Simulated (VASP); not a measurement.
Runs of VASP 6.6.1 on Ni. Symmetry: Fm-3m, No. 225, cubic system. The conventional cell has a = 3.524 Å, b = 3.524 Å, c = 3.524 Å, α = 90.00°, β = 90.00°, γ = 90.00°. Ni (site symmetry m-3m) has 12 Ni at 2.49 Å as nearest neighbours. 

```tsv
task	cell	gap on the mesh (eV)	pressure (GPa)
relaxation of cell and atoms	relaxed	none	0.0
single point	a relaxed cell with its volume scaled by 1.06	none	-10.1
single point	a relaxed cell with its volume scaled by 0.94	none	(a)
single point	Fm-3m, 10.82 Å³/atom	none	0.0
single point	a relaxed cell with its volume scaled by 0.91	none	(b)
single point	a relaxed cell with its volume scaled by 0.97	none	6.6
single point	a relaxed cell with its volume scaled by 1.09	none	-13.9
single point	a relaxed cell with its volume scaled by 1.03	none	-5.5
```

Alike in all rows: level PBE; potentials or basis VASP PAW PBE potentials, release 64 (Ni); no spin polarisation; k mesh 20 × 20 × 20; cutoff (eV) 520; smearing gaussian 0.1 eV.

Q: Estimate the missing entries.

A: (a) 14.4; (b) 23.7.

Caveats: the run has no spin polarisation; so large a pressure means that the cell lies far from this level's equilibrium, or that cutoff or potentials fall short (some runs).

A gap of «none» marks a metal or a gap under the smearing width.

Wall time of the runs: PBE single point (7 runs), 25 to 32 s each; PBE cell relaxation, 46 s. They ran on one MPI rank of Intel Xeon Platinum 8259CL (Skylake/Cascade Lake). Launch command: `mpirun -np 1 vasp_std > vasp.out`. This isn't a like-for-like benchmark. The hosts were shared with other jobs, which can slow a run.
